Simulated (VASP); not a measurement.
# ZnCdO2 (P3m1) in VASP: further runs

One crystal, ZnCdO2, is run at these levels: LDA; tasks: single point.

Everything below comes from runs of VASP 6.6.1. Logs are shortened: lines on timing, memory, paths and dates and some standing lists are left out, and cuts for length are marked.

## 1. Starting point

It takes space group P3m1 (No. 156, trigonal). The conventional cell has a = 3.446 Å, b = 3.446 Å, c = 5.705 Å, α = 90.00°, β = 90.00°, γ = 120.00°. Zn (site symmetry 3m) has 4 O at 1.98 to 2.07 Å as nearest neighbours. Cd (site symmetry 3m) has 4 O at 2.19 to 2.24 Å as nearest neighbours. O (site symmetry 3m) has 3 Zn at 2.07 Å and 1 Cd at 2.24 Å as nearest neighbours. O (site symmetry 3m) is surrounded by 1 Zn at 1.98 Å and 3 Cd at 2.19 Å.

The cell comes from a database or a generator and needn't be the stable form of this composition.

## 2. Single point, LDA

INCAR

```
PREC = Accurate
ENCUT = 520
EDIFF = 1E-6
ISMEAR = 1
SIGMA = 0.1
LREAL = False
LASPH = True
NELM = 80
ALGO = Normal
ISIF = 2
LWAVE = False
LCHARG = False
GGA = CA
NBANDS = 26
```

KPOINTS

```
Automatic mesh
0
Gamma
  5 5 3
```

POSCAR

```
ZnCdO2
1.0
    3.4464310000      0.0000000000      0.0000000000
   -1.7232160000      2.9846970000      0.0000000000
    0.0000000000      0.0000000000      5.7052660000
Zn Cd O
1 1 2
Direct
    0.0000000000      0.0000000000      0.9969370000
    0.6666666667      0.3333333333      0.4904410000
    0.6666666667      0.3333333333      0.0979910000
    0.0000000000      0.0000000000      0.6506320000
```

Potentials or basis: VASP PAW LDA potentials, release 64 (Zn, Cd, O).

Run with:

```console
cat potpaw_LDA.64/Zn/POTCAR potpaw_LDA.64/Cd/POTCAR potpaw_LDA.64/O/POTCAR > POTCAR
mpirun -np 1 vasp_std > vasp.out
```

OUTCAR:

```text
PREC = Accurate
   ENCUT = 520
   EDIFF = 1E-6
   ISMEAR = 1
   LREAL = False
   LASPH = True
   NELM = 80
   ISIF = 2
   GGA = CA

 ion  position               nearest neighbor table
   1  0.000  0.000  0.997-   4 1.98   3 2.07   3 2.07   3 2.07
   2  0.667  0.333  0.490-   4 2.19   4 2.19   4 2.19   3 2.24
   3  0.667  0.333  0.098-   1 2.07   1 2.07   1 2.07   2 2.24
   4  0.000  0.000  0.651-   1 1.98   2 2.19   2 2.19   2 2.19

  LATTYP: Found a hexagonal cell.
 ALAT       =     3.4464310000
 C/A-ratio  =     1.6554128024

  Lattice vectors:

 A1 = (   3.4464310000,   0.0000000000,   0.0000000000)
 A2 = (  -1.7232160000,   2.9846970000,   0.0000000000)
 A3 = (   0.0000000000,   0.0000000000,   5.7052660000)

Analysis of symmetry for initial positions (statically):
=====================================================================
 Subroutine PRICEL returns:
 Original cell was already a primitive cell.

 Routine SETGRP: Setting up the symmetry group for a
 hexagonal supercell.

 Subroutine GETGRP returns: Found  6 space group operations
 (whereof  6 operations were pure point group operations)
 out of a pool of 24 trial point group operations.

The static configuration has the point symmetry C_3v.

Analysis of symmetry for dynamics (positions and initial velocities):
=====================================================================
 Subroutine PRICEL returns:
 Original cell was already a primitive cell.

 Routine SETGRP: Setting up the symmetry group for a
 hexagonal supercell.

 Subroutine GETGRP returns: Found  6 space group operations
 (whereof  6 operations were pure point group operations)
 out of a pool of 24 trial point group operations.

The dynamic configuration has the point symmetry C_3v.

 Subroutine INISYM returns: Found  6 space group operations
 (whereof  6 operations are pure point group operations),
 and found     1 'primitive' translations

----------------------------------------------------------------------------------------

                                     Primitive cell

  volume of cell :      58.6875

  direct lattice vectors                    reciprocal lattice vectors
     3.446431000  0.000000000  0.000000000     0.290155236  0.167521241  0.000000000
    -1.723216000  2.984697000  0.000000000     0.000000000  0.335042385  0.000000000
     0.000000000  0.000000000  5.705266000     0.000000000  0.000000000  0.175276665

[... 73 lines left out ...]
   NELM   =     80;   NELMIN=  2; NELMDL= -5     # of ELM steps
   EDIFF  = 0.1E-05   stopping-criterion for ELM
   LREAL  =      F    real-space projection
   EDIFFG = 0.1E-04   stopping-criterion for IOM
   NSW    =      0    number of steps for IOM
   IBRION =     -1    ionic relax: 0-MD 1-quasi-New 2-CG
   NFREE  =      0    steps in history (QN), initial steepest desc. (CG)
   ISIF   =      2    stress and relaxation
   ISYM   =      2    0-nonsym 1-usesym 2-fastsym
   POTIM  = 0.5000    time-step for ionic-motion
   TEBEG  =    0.0;   TEEND  =   0.0 temperature during run
   PSTRESS=    0.0 pullay stress
   NELECT =      36.0000    total number of electrons
   NUPDOWN=      -1.0000    fix difference up-down
   EMIN   =  10.00;   EMAX   =-10.00  energy-range for DOS
   EFERMI =   0.00;   METHOD = LEGACY
   ISMEAR =     1;   SIGMA  =   0.10  broadening in eV -4-tet -1-fermi 0-gaus
   EFERMI_NEDOS =   21; number of points for ismear=-14 and -15
   IALGO  =     38    algorithm
   IMIX   =      4    mixing-type and parameters
     AMIX     =   0.40;   BMIX     =  1.00
     AMIX_MAG =   1.60;   BMIX_MAG =  1.00
  volume/ion in A,a.u.               =      14.67        99.01
  Fermi-wavevector in a.u.,A,eV,Ry     =   1.391000  2.628609 26.325649  1.934881
  Thomas-Fermi vector in A             =   2.514881
   LORBIT       =      0    0 simple, 1 ext, 2 COOP (PROOUT), +10 PAW based schemes
   GGA     = CA    functional components
   LHFCALC =     F    Hartree Fock is set to
   AEXX    =    0.0000 exact exchange contribution
   IVDW    =     0    specifies the selected vdW correction
   LEPSILON=     F    determine dielectric tensor
   LRPA    =     F    only Hartree local field effects (RPA)
 non-spin polarized calculation
 Methfessel and Paxton  Order N= 1 SIGMA  =   0.10
  energy-cutoff  :      520.00
  volume of cell :       58.69
 maximum number of plane-waves:      1597
 NGX is ok and might be reduce to    28
   NGX = 13   NGY = 13   NGZ = 21

 number of electron      35.9999988 magnetization

 Free energy of the ion-electron system (eV)
  ---------------------------------------------------
  ext. energy  EPLUGINS =         0.00000000
  ---------------------------------------------------
  free energy    TOTEN  =       -19.39684231 eV

  energy without entropy =      -19.39705670  energy(sigma->0) =      -19.39691377

 E-fermi :   0.1020     XC(G=0): -10.8502

 val. band max:        0.0578984784   @ k =   0.0000   0.0000   0.0000
 cond. band min:       0.1052992723   @ k =   0.0000   0.0000   0.0000
 fundamental gap:      0.0474007939
 Fermi energy:         0.1019523362

 k-point     1 :       0.0000    0.0000    0.0000
  band No.  band energies     occupation
      1     -16.7490      2.00000
      2     -16.2518      2.00000
      3      -6.7939      2.00000
      4      -6.7939      2.00000
      5      -6.6784      2.00000
      6      -6.0619      2.00000
[... 337 lines left out ...]
     25      12.4169      0.00000
     26      13.0670      0.00000

------------------------ aborting loop because EDIFF is reached ----------------------------------------

  FORCE on cell =-STRESS in cart. coord.  units (eV):
  Direction    XX          YY          ZZ          XY          YZ          ZX
  --------------------------------------------------------------------------------------
  -------------------------------------------------------------------------------------
  Total       -3.4378133     -3.4378138     -3.7141302      0.0000006      0.0000000      0.0000000
  in kB      -93.8527789    -93.8527916   -101.3962675      0.0000157      0.0000000      0.0000000
  external PRESSURE =     -96.3672793 kB  Pullay stress =       0.0000000 kB

 VOLUME and BASIS-vectors are now :
 -----------------------------------------------------------------------------
  energy-cutoff  :      520.00
  volume of cell :       58.69
      direct lattice vectors                 reciprocal lattice vectors
     3.446431000  0.000000000  0.000000000     0.290155236  0.167521241  0.000000000
    -1.723216000  2.984697000  0.000000000     0.000000000  0.335042385  0.000000000
     0.000000000  0.000000000  5.705266000     0.000000000  0.000000000  0.175276665

 POSITION                                       TOTAL-FORCE (eV/Angst)
 -----------------------------------------------------------------------------------
      0.00000      0.00000      5.68779        -0.000000      0.000000     -0.167181
      1.72322      0.99490      2.79810        -0.000000      0.000000      0.113572
      1.72322      0.99490      0.55906         0.000000      0.000000      0.041225
      0.00000      0.00000      3.71203         0.000000      0.000000      0.012384
 -----------------------------------------------------------------------------------
    total drift:                               -0.000005     -0.000001      0.000344

  FREE ENERGIE OF THE ION-ELECTRON SYSTEM (eV)
  ---------------------------------------------------
  free  energy   TOTEN  =       -19.3968423127 eV

  energy  without entropy=      -19.3970566994  energy(sigma->0) =      -19.39691377
```

stdout:

```text
POSCAR found type information on POSCAR ZnCdO
 POSCAR found :  3 types and       4 ions
 scaLAPACK will be used
 LDA part: xc-table for (Slater(with rela. corr.)+CA(PZ))
 , standard interpolation
 POSCAR, INCAR and KPOINTS ok, starting setup
 FFT: planning ... GRIDC
 FFT: planning ... GRID_SOFT
 FFT: planning ... GRID
 WAVECAR not read
 entering main loop
```

It used 9.6 s of CPU time on 1 thread of Intel(R) Xeon(R) Platinum 8559C (Emerald Rapids), with other jobs on the host, which was overloaded at the time.

What came out:

```
Free energy            : -19.3968 eV
Pressure               : -9.6 GPa
Largest force          : 0.167 eV/Å
Band gap on the k mesh : none (metal or under the smearing width)
```

Forces in eV/Å, atoms in the order of the input:
```
Zn   0.000  0.000 -0.167
Cd   0.000  0.000  0.114
O    0.000  0.000  0.041
O    0.000  0.000  0.012
```

Caveat: the k mesh is coarse (spacing up to 0.42 Å⁻¹), so the values aren't converged.

## 3. Single point, LDA

INCAR

```
SYSTEM = ZnCdO2
PREC = Accurate
ENCUT = 520
EDIFF = 1E-7
ISMEAR = 1
SIGMA = 0.1
LREAL = .False.
LASPH = .True.
NELM = 60
ALGO = Normal
ISIF = 2
LWAVE = .False.
LCHARG = .False.
NBANDS = 26
```

KPOINTS

```
Automatic mesh
0
Gamma
  5 5 3
  0 0 0
```

POSCAR is that of step 2.

Potentials or basis: VASP PAW LDA potentials, release 64 (Zn, Cd, O).

Run with:

```console
cat potpaw_LDA.64/Zn/POTCAR potpaw_LDA.64/Cd/POTCAR potpaw_LDA.64/O/POTCAR > POTCAR
mpirun -np 1 vasp_std > vasp.out
```

It took 18 s on 1 thread of Intel Xeon Platinum 8559C (Emerald Rapids), shared host; peak memory 0.16 GiB.

The run converged. Its results:

- Free energy: -19.3968 eV
- Pressure: -9.6 GPa
- Largest force: 0.167 eV/Å
- Band gap on the k mesh: none (metal or under the smearing width)

Forces in eV/Å, atoms in the order of the input:
```
Zn   0.000  0.000 -0.167
Cd   0.000  0.000  0.113
O    0.000  0.000  0.041
O    0.000  0.000  0.013
```

Stress tensor (GPa, compression positive):
```
 -9.38   0.00   0.00
  0.00  -9.38   0.00
  0.00   0.00 -10.13
```

Levels at points of the mesh, in eV from the Fermi level:
```csv
k point,band 14,band 15,band 16,band 17,band 18,band 19,band 20,band 21,band 22,band 23
"(0.00, 0.00, 0.00)",-0.78,-0.78,-0.20,-0.04,0.00,0.00,4.35,6.87,11.85,11.85
```

Caveat: the k mesh is coarse (spacing up to 0.42 Å⁻¹), so the values aren't converged.
